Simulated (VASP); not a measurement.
# CuTe (Pmmn) in VASP: further runs

CuTe is run at these levels: PBEsol; tasks: single point.

Everything below comes from runs of VASP 6.6.1. Logs are shortened: lines on timing, memory, paths and dates and some standing lists are left out, and cuts for length are marked.

### 1 The cell of the first run

It takes space group Pmmn (No. 59, orthorhombic). Conventional cell: a = 3.177 Å, b = 3.966 Å, c = 6.982 Å, α = 90.00°, β = 90.00°, γ = 90.00°. Cu (site symmetry mm2) has 4 Te at 2.58 to 2.69 Å and 6 Cu at 2.59 to 3.18 Å within 3.4 Å. Te (site symmetry mm2) has 4 Cu at 2.58 to 2.69 Å and 2 Te at 3.18 Å within 3.4 Å.

### 2 Single point, PBEsol

INCAR reads:

```
SYSTEM = CuTe
PREC = Accurate
ENCUT = 520
EDIFF = 1E-7
ISMEAR = -1
SIGMA = 0.05
LREAL = .False.
LASPH = .True.
NELM = 80
ALGO = Normal
ISIF = 2
LWAVE = .False.
LCHARG = .False.
GGA = PS
NBANDS = 25
```

KPOINTS reads:

```
regular mesh
0
Gamma
  11 9 5
  0 0 0
```

POSCAR reads:

```
CuTe
1.0
    3.1768817061      0.0000000000      0.0000000000
    0.0000000000      3.9662465064      0.0000000000
    0.0000000000      0.0000000000      6.9824744953
Cu Te
2 2
Direct
    0.0000000000      0.5000000000      0.4623443182
    0.5000000000      0.0000000000      0.5376556818
    0.0000000000      0.0000000000      0.2260916304
    0.5000000000      0.5000000000      0.7739083696
```

Potentials or basis: VASP PAW PBE potentials, release 64 (Cu, Te).

On the command line:

```
cat potpaw_PBE.64/Cu/POTCAR potpaw_PBE.64/Te/POTCAR > POTCAR
mpirun -np 1 vasp_std > vasp.out
```

OUTCAR:

```text
SYSTEM = CuTe
   PREC = Accurate
   ENCUT = 520
   EDIFF = 1E-7
   ISMEAR = -1
   LREAL = .False.
   LASPH = .True.
   NELM = 80
   ISIF = 2
   GGA = PS

 ion  position               nearest neighbor table
   1  0.000  0.500  0.462-   3 2.58   3 2.58   2 2.59   2 2.59   2 2.59   2 2.59   4 2.69   4 2.69

   2  0.500  0.000  0.538-   4 2.58   4 2.58   1 2.59   1 2.59   1 2.59   1 2.59   3 2.69   3 2.69

   3  0.000  0.000  0.226-   1 2.58   1 2.58   2 2.69   2 2.69
   4  0.500  0.500  0.774-   2 2.58   2 2.58   1 2.69   1 2.69

  LATTYP: Found a simple orthorhombic cell.
 ALAT       =     3.1768817061
 B/A-ratio  =     1.2484715747
 C/A-ratio  =     2.1979019495

  Lattice vectors:

 A1 = (   3.1768817061,   0.0000000000,   0.0000000000)
 A2 = (   0.0000000000,   3.9662465064,   0.0000000000)
 A3 = (   0.0000000000,   0.0000000000,   6.9824744953)

Analysis of symmetry for initial positions (statically):
=====================================================================
 Subroutine PRICEL returns:
 Original cell was already a primitive cell.

 Routine SETGRP: Setting up the symmetry group for a
 simple orthorhombic supercell.

 Subroutine GETGRP returns: Found  8 space group operations
 (whereof  4 operations were pure point group operations)
 out of a pool of  8 trial point group operations.

The static configuration has the point symmetry C_2v.
 The point group associated with its full space group is D_2h.

Analysis of symmetry for dynamics (positions and initial velocities):
=====================================================================
 Subroutine PRICEL returns:
 Original cell was already a primitive cell.

 Routine SETGRP: Setting up the symmetry group for a
 simple orthorhombic supercell.

 Subroutine GETGRP returns: Found  8 space group operations
 (whereof  4 operations were pure point group operations)
 out of a pool of  8 trial point group operations.

The dynamic configuration has the point symmetry C_2v.
 The point group associated with its full space group is D_2h.

 Subroutine INISYM returns: Found  8 space group operations
 (whereof  4 operations are pure point group operations),
 and found     1 'primitive' translations

----------------------------------------------------------------------------------------

                                     Primitive cell

  volume of cell :      87.9812

  direct lattice vectors                    reciprocal lattice vectors
     3.176881706  0.000000000  0.000000000     0.314774075  0.000000000  0.000000000
     0.000000000  3.966246506  0.000000000     0.000000000  0.252127546  0.000000000
     0.000000000  0.000000000  6.982474495     0.000000000  0.000000000  0.143215704

  length of vectors
     3.176881706  3.966246506  6.982474495     0.314774075  0.252127546  0.143215704

  position of ions in fractional coordinates (direct lattice)
     0.000000000  0.500000000  0.462344318
     0.500000000  0.000000000  0.537655682
     0.000000000  0.000000000  0.226091630
     0.500000000  0.500000000  0.773908370

  ion indices of the primitive-cell ions
   primitive index   ion index
                 1           1
                 2           2
                 3           3
                 4           4

----------------------------------------------------------------------------------------

 KPOINTS: regular mesh

Automatic generation of k-mesh.
 Grid dimensions read from file:
 generate k-points for:   11    9    5

 Generating k-lattice:

  Cartesian coordinates                     Fractional coordinates (reciprocal lattice)
     0.028615825  0.000000000  0.000000000     0.090909091  0.000000000  0.000000000
     0.000000000  0.028014172  0.000000000     0.000000000  0.111111111  0.000000000
     0.000000000  0.000000000  0.028643141     0.000000000  0.000000000  0.200000000

  Length of vectors
     0.028615825  0.028014172  0.028643141

  Shift w.r.t. Gamma in fractional coordinates (k-lattice)
     0.000000000  0.000000000  0.000000000

 Subroutine IBZKPT returns following result:
 ===========================================

 Found     90 irreducible k-points:

 Following reciprocal coordinates:
            Coordinates               Weight
  0.000000  0.000000  0.000000      1.000000
  0.090909  0.000000  0.000000      2.000000
  0.181818  0.000000  0.000000      2.000000
  0.272727  0.000000  0.000000      2.000000
  0.363636  0.000000  0.000000      2.000000
  0.454545  0.000000  0.000000      2.000000
[... 16 lines left out ...]
  0.363636  0.333333  0.000000      4.000000
  0.454545  0.333333  0.000000      4.000000
 [... further k-points ...]
   k-points           NKPTS =     90   k-points in BZ     NKDIM =     90   number of bands    NBANDS=     25
   number of dos      NEDOS =    301   number of ions     NIONS =      4
   total plane-waves  NPLWV =  38880
   dimension x,y,z NGX =    24 NGY =   30 NGZ =   54
   dimension x,y,z NGXF=    48 NGYF=   60 NGZF=  108
   ions per type =               2   2
   NGX,Y,Z   is equivalent  to a cutoff of  12.56, 12.57, 12.86 a.u.
   NGXF,Y,Z  is equivalent  to a cutoff of  25.12, 25.15, 25.71 a.u.
 SYSTEM =  CuTe
   PREC   = accura    normal or accurate (medium, high low for compatibility)
   ISTART =      0    job   : 0-new  1-cont  2-samecut
   ICHARG =      2    charge: 1-file 2-atom 10-const
   ISPIN  =      1    spin polarized calculation?
   LNONCOLLINEAR =      F non collinear calculations
   LSORBIT =      F    spin-orbit coupling
   LASPH  =      T    aspherical Exc in radial PAW
   ENCUT  =  520.0 eV  38.22 Ry    6.18 a.u.   5.91  7.37 12.98*2*pi/ulx,y,z
   NELM   =     80;   NELMIN=  2; NELMDL= -5     # of ELM steps
   EDIFF  = 0.1E-06   stopping-criterion for ELM
   LREAL  =      F    real-space projection
   EDIFFG = 0.1E-05   stopping-criterion for IOM
   NSW    =      0    number of steps for IOM
   IBRION =     -1    ionic relax: 0-MD 1-quasi-New 2-CG
   NFREE  =      0    steps in history (QN), initial steepest desc. (CG)
   ISIF   =      2    stress and relaxation
   ISYM   =      2    0-nonsym 1-usesym 2-fastsym
   POTIM  = 0.5000    time-step for ionic-motion
   TEBEG  =    0.0;   TEEND  =   0.0 temperature during run
   PSTRESS=    0.0 pullay stress
   NELECT =      34.0000    total number of electrons
   NUPDOWN=      -1.0000    fix difference up-down
   EMIN   =  10.00;   EMAX   =-10.00  energy-range for DOS
   EFERMI =   0.00;   METHOD = LEGACY
   ISMEAR =    -1;   SIGMA  =   0.05  broadening in eV -4-tet -1-fermi 0-gaus
   EFERMI_NEDOS =   21; number of points for ismear=-14 and -15
   IALGO  =     38    algorithm
   IMIX   =      4    mixing-type and parameters
     AMIX     =   0.40;   BMIX     =  1.00
     AMIX_MAG =   1.60;   BMIX_MAG =  1.00
  volume/ion in A,a.u.               =      22.00       148.43
  Fermi-wavevector in a.u.,A,eV,Ry     =   1.192443  2.253391 19.346413  1.421921
  Thomas-Fermi vector in A             =   2.328481
   LORBIT       =      0    0 simple, 1 ext, 2 COOP (PROOUT), +10 PAW based schemes
   GGA     = PS    functional components
   LHFCALC =     F    Hartree Fock is set to
   AEXX    =    0.0000 exact exchange contribution
   IVDW    =     0    specifies the selected vdW correction
   LEPSILON=     F    determine dielectric tensor
   LRPA    =     F    only Hartree local field effects (RPA)
 non-spin polarized calculation
  energy-cutoff  :      520.00
  volume of cell :       87.98
 maximum number of plane-waves:      2386
 NGX is ok and might be reduce to    24
   NGX = 11   NGY = 15   NGZ = 25

 number of electron      34.0000043 magnetization

 Free energy of the ion-electron system (eV)
  ---------------------------------------------------
  ext. energy  EPLUGINS =         0.00000000
  ---------------------------------------------------
  free energy    TOTEN  =       -15.89353308 eV

  energy without entropy =      -15.88294812  energy(sigma->0) =      -15.88824060

 E-fermi :   6.6615     XC(G=0): -10.3350

 val. band max:        6.6592507363   @ k =   0.1818   0.4444   0.0000
 cond. band min:       6.6831264489   @ k =   0.2727   0.1111   0.4000
 fundamental gap:      0.0238757126
 Fermi energy:         6.6615401772

 k-point     1 :       0.0000    0.0000    0.0000
  band No.  band energies     occupation
      1      -6.6422      2.00000
      2      -5.5917      2.00000
      3      -0.1440      2.00000
      4       2.1882      2.00000
      5       2.3301      2.00000
      6       2.9947      2.00000
[... 17 lines left out ...]
     24      14.3031      0.00000
     25      14.7366      0.00000

 k-point     2 :       0.0909    0.0000    0.0000
  band No.  band energies     occupation
      1      -6.5335      2.00000
      2      -5.4967      2.00000
      3      -0.0298      2.00000
      4       2.2195      2.00000
      5       2.3663      2.00000
      6       3.0031      2.00000
[... 17 lines left out ...]
     24      14.2777      0.00000
     25      14.8507      0.00000

 k-point     3 :       0.1818    0.0000    0.0000
  band No.  band energies     occupation
      1      -6.2136      2.00000
      2      -5.2226      2.00000
      3       0.3038      2.00000
      4       2.2875      2.00000
      5       2.4658      2.00000
      6       3.0328      2.00000
[... 17 lines left out ...]
     24      14.6594      0.00000
     25      16.3769      0.00000

 k-point     4 :       0.2727    0.0000    0.0000
  band No.  band energies     occupation
      1      -5.7066      2.00000
      2      -4.8132      2.00000
      3       0.8213      2.00000
      4       2.2326      2.00000
      5       2.6034      2.00000
      6       2.6050      2.00000
[... 17 lines left out ...]
     24      15.1906      0.00000
     25      15.3141      0.00000
[... 477 lines left out ...]
 k-point    22 :       0.2727    0.3333    0.0000
  band No.  band energies     occupation
      1      -5.1660      2.00000
      2      -4.6545      2.00000
      3       1.4801      2.00000
      4       1.8530      2.00000
      5       1.9808      2.00000
      6       2.7007      2.00000
[... 17 lines left out ...]
     24      14.0071      0.00000
     25      15.2455      0.00000

 k-point    23 :       0.3636    0.3333    0.0000
  band No.  band energies     occupation
      1      -4.5691      2.00000
      2      -4.1721      2.00000
      3       1.4041      2.00000
      4       1.4817      2.00000
      5       2.1333      2.00000
      6       2.8206      2.00000
[... 17 lines left out ...]
     24      13.9512      0.00000
     25      15.5546      0.00000

 k-point    24 :       0.4545    0.3333    0.0000
  band No.  band energies     occupation
      1      -4.0380      2.00000
      2      -3.8746      2.00000
      3       0.8620      2.00000
      4       0.9439      2.00000
      5       2.4424      2.00000
      6       2.6380      2.00000
[... 17 lines left out ...]
     24      14.0914      0.00000
     25      15.5271      0.00000

 [... further k-points ...]
[... 5 lines left out ...]
  --------------------------------------------------------------------------------------
  -------------------------------------------------------------------------------------
  Total        0.0501568      0.1465899      0.1548698      0.0000000      0.0000000      0.0000000
  in kB        0.9133772      2.6694674      2.8202471      0.0000000      0.0000000      0.0000000
  external PRESSURE =       2.1343639 kB  Pullay stress =       0.0000000 kB

 VOLUME and BASIS-vectors are now :
 -----------------------------------------------------------------------------
  energy-cutoff  :      520.00
  volume of cell :       87.98
      direct lattice vectors                 reciprocal lattice vectors
     3.176881706  0.000000000  0.000000000     0.314774075  0.000000000  0.000000000
     0.000000000  3.966246506  0.000000000     0.000000000  0.252127546  0.000000000
     0.000000000  0.000000000  6.982474495     0.000000000  0.000000000  0.143215704

 POSITION                                       TOTAL-FORCE (eV/Angst)
 -----------------------------------------------------------------------------------
      0.00000      1.98312      3.22831         0.000000      0.000000     -0.003500
      1.58844      0.00000      3.75417         0.000000      0.000000      0.003500
      0.00000      0.00000      1.57868         0.000000      0.000000     -0.043120
      1.58844      1.98312      5.40380         0.000000      0.000000      0.043120
 -----------------------------------------------------------------------------------
    total drift:                                0.000000      0.000000     -0.000000

  FREE ENERGIE OF THE ION-ELECTRON SYSTEM (eV)
  ---------------------------------------------------
  free  energy   TOTEN  =       -15.8935330810 eV

  energy  without entropy=      -15.8829481159  energy(sigma->0) =      -15.88824060
```

Wall time 5.9 min (1 thread of Intel Xeon 8259CL, shared host); peak memory 0.31 GiB.

What came out:

- Free energy: -15.8935 eV
- Pressure: 0.2 GPa
- Largest force: 0.043 eV/Å
- Band gap on the k mesh: zero (bands 17 and 18 overlap by 4.23 eV)

Forces in eV/Å, atoms in the order of the input:
```
Cu   0.000  0.000 -0.004
Cu   0.000  0.000  0.004
Te   0.000  0.000 -0.043
Te   0.000  0.000  0.043
```

Stress tensor (GPa, compression positive):
```
0.09 0.00 0.00
0.00 0.27 0.00
0.00 0.00 0.28
```

Levels at points of the mesh, in eV from the Fermi level:
```tsv
k point	band 13	band 14	band 15	band 16	band 17	band 18	band 19	band 20	band 21	band 22
(0.00, 0.00, 0.00)	-2.20	-1.88	-1.04	0.37	1.48	1.78	2.81	3.03	3.93	5.07
```

Caveat: the PAW data sets were made with another functional, which shifts forces and pressure a little; spin-orbit coupling is left out, which moves the levels of the heavy elements; this functional lacks dispersion, which binds the layers, so the pressure and a relaxed spacing across them are unreliable.

### 3 Single point, PBEsol

INCAR reads:

```
PREC = Accurate
ENCUT = 520
EDIFF = 1E-6
ISMEAR = -1
SIGMA = 0.05
LREAL = False
LASPH = True
NELM = 100
ALGO = Normal
ISIF = 2
LWAVE = False
LCHARG = False
GGA = PS
NBANDS = 25
```

KPOINTS reads:

```
Automatic mesh
0
Gamma
  11 9 5
```

POSCAR is that of step 2.

Potentials or basis: VASP PAW PBE potentials, release 64 (Cu, Te).

On the command line:

```
cat potpaw_PBE.64/Cu/POTCAR potpaw_PBE.64/Te/POTCAR > POTCAR
mpirun -np 1 vasp_std > vasp.out
```

It took 5.1 min on 1 thread of Intel Xeon 8259CL, shared host; peak memory 0.31 GiB.

The run converged. Its results:

```yaml
Free_energy: -15.8935 eV
Pressure: 0.2 GPa
Largest_force: 0.043 eV/Å
Band_gap_on_the_k_mesh: zero (bands 17 and 18 overlap by 4.23 eV)
```

Forces on the atoms (eV/Å):
```
Cu   0.000  0.000 -0.004
Cu   0.000  0.000  0.004
Te   0.000  0.000 -0.043
Te   0.000  0.000  0.043
```

Stress tensor (GPa, compression positive):
```
0.08 0.00 0.00
0.00 0.25 0.00
0.00 0.00 0.27
```

Levels at points of the mesh, in eV from the Fermi level:
```tsv
k point	band 14	band 15	band 16	band 17	band 18	band 19	band 20	band 21
(0.00, 0.00, 0.00)	-1.88	-1.04	0.37	1.48	1.78	2.81	3.03	3.93
```

Caveat: the PAW data sets were made with another functional, which shifts forces and pressure a little; spin-orbit coupling is left out, which moves the levels of the heavy elements; this functional lacks dispersion, which binds the layers, so the pressure and a relaxed spacing across them are unreliable.
